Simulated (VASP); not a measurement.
# Ta: free-energy difference between two settings

Ta, Fm-3m (no. 225), 8 atoms in the cell. PBE, thermodynamic integration between two settings; PAW potentials Ta (PBE set).

Temperature (K): 1500; Time per coupling point (ps): 0.3; Difference taken: k mesh [5, 5, 3] less [3, 3, 2].

## Input

01/INCAR:
```
PREC = Normal
ENCUT = 250
EDIFF = 1e-05
LREAL = .FALSE.
ALGO = Fast
NELMIN = 4
NELM = 100
ISYM = 0
ISMEAR = 1
SIGMA = 0.2
LWAVE = .FALSE.
LCHARG = .FALSE.
IBRION = 0
ISIF = 2
TEBEG = 1500
POTIM = 3.0
RANDOM_SEED = 712114 0 0
MDALGO = 2
SMASS = 0
VCAIMAGES = 0.5
NCORE_IN_IMAGE1 = 2
NSW = 100
```

02/INCAR:
```
PREC = Normal
ENCUT = 250
EDIFF = 1e-05
LREAL = .FALSE.
ALGO = Fast
NELMIN = 4
NELM = 100
ISYM = 0
ISMEAR = 1
SIGMA = 0.2
LWAVE = .FALSE.
LCHARG = .FALSE.
IBRION = 0
ISIF = 2
TEBEG = 1500
POTIM = 3.0
RANDOM_SEED = 712114 0 0
MDALGO = 2
SMASS = 0
VCAIMAGES = 0.5
NCORE_IN_IMAGE1 = 2
NSW = 100
```

INCAR:
```
PREC = Normal
ENCUT = 250
EDIFF = 1E-5
LREAL = False
ALGO = Fast
NELMIN = 4
NELM = 100
ISYM = 0
ISMEAR = 1
SIGMA = 0.2
LWAVE = False
LCHARG = False
IBRION = 0
ISIF = 2
TEBEG = 1500
POTIM = 3.0
RANDOM_SEED = 712114 0 0
MDALGO = 2
SMASS = 0
VCAIMAGES = 0.5
NCORE_IN_IMAGE1 = 2
NSW = 100
```

01/KPOINTS:
```
k-points
0
Gamma
  5 5 3
```

02/KPOINTS:
```
k-points
0
Gamma
  3 3 2
```

KPOINTS:
```
k-points
0
Gamma
  3 3 2
```

01/POSCAR:
```
Ta
1.0
    4.2200000000      0.0000000000      0.0000000000
    0.0000000000      4.2200000000      0.0000000000
    0.0000000000      0.0000000000      8.4400000000
Ta
8
Direct
    0.0000000000      0.0000000000      0.0000000000
    0.0000000000      0.0000000000      0.5000000000
    0.0000000000      0.5000000000      0.2500000000
    0.0000000000      0.5000000000      0.7500000000
    0.5000000000      0.0000000000      0.2500000000
    0.5000000000      0.0000000000      0.7500000000
    0.5000000000      0.5000000000      0.0000000000
    0.5000000000      0.5000000000      0.5000000000
```

02/POSCAR:
```
Ta
1.0
    4.2200000000      0.0000000000      0.0000000000
    0.0000000000      4.2200000000      0.0000000000
    0.0000000000      0.0000000000      8.4400000000
Ta
8
Direct
    0.0000000000      0.0000000000      0.0000000000
    0.0000000000      0.0000000000      0.5000000000
    0.0000000000      0.5000000000      0.2500000000
    0.0000000000      0.5000000000      0.7500000000
    0.5000000000      0.0000000000      0.2500000000
    0.5000000000      0.0000000000      0.7500000000
    0.5000000000      0.5000000000      0.0000000000
    0.5000000000      0.5000000000      0.5000000000
```

Commands:
```
cat potpaw_PBE.64/Ta/POTCAR > POTCAR
mpirun -np 4 vasp_std > vasp.out
```

## Result

- Free-energy difference (meV/atom): 34.9
- Standard error (meV/atom): 3.7
- Energy difference of the perfect cell (meV/atom): 32.8
- Thermal part (meV/atom): 2.1

Integrand over the coupling parameter:

| Lambda | Weight | Integrand (meV/atom) | Standard error |
|---|---|---|---|
| 0.5000 | 1.0000 | 34.91 | 3.71 |

VASP 6.6.1 took 557 s on 4 cores (Intel Xeon Platinum 8259CL @ 2.50GHz (Skylake/Cascade Lake)), a shared host.
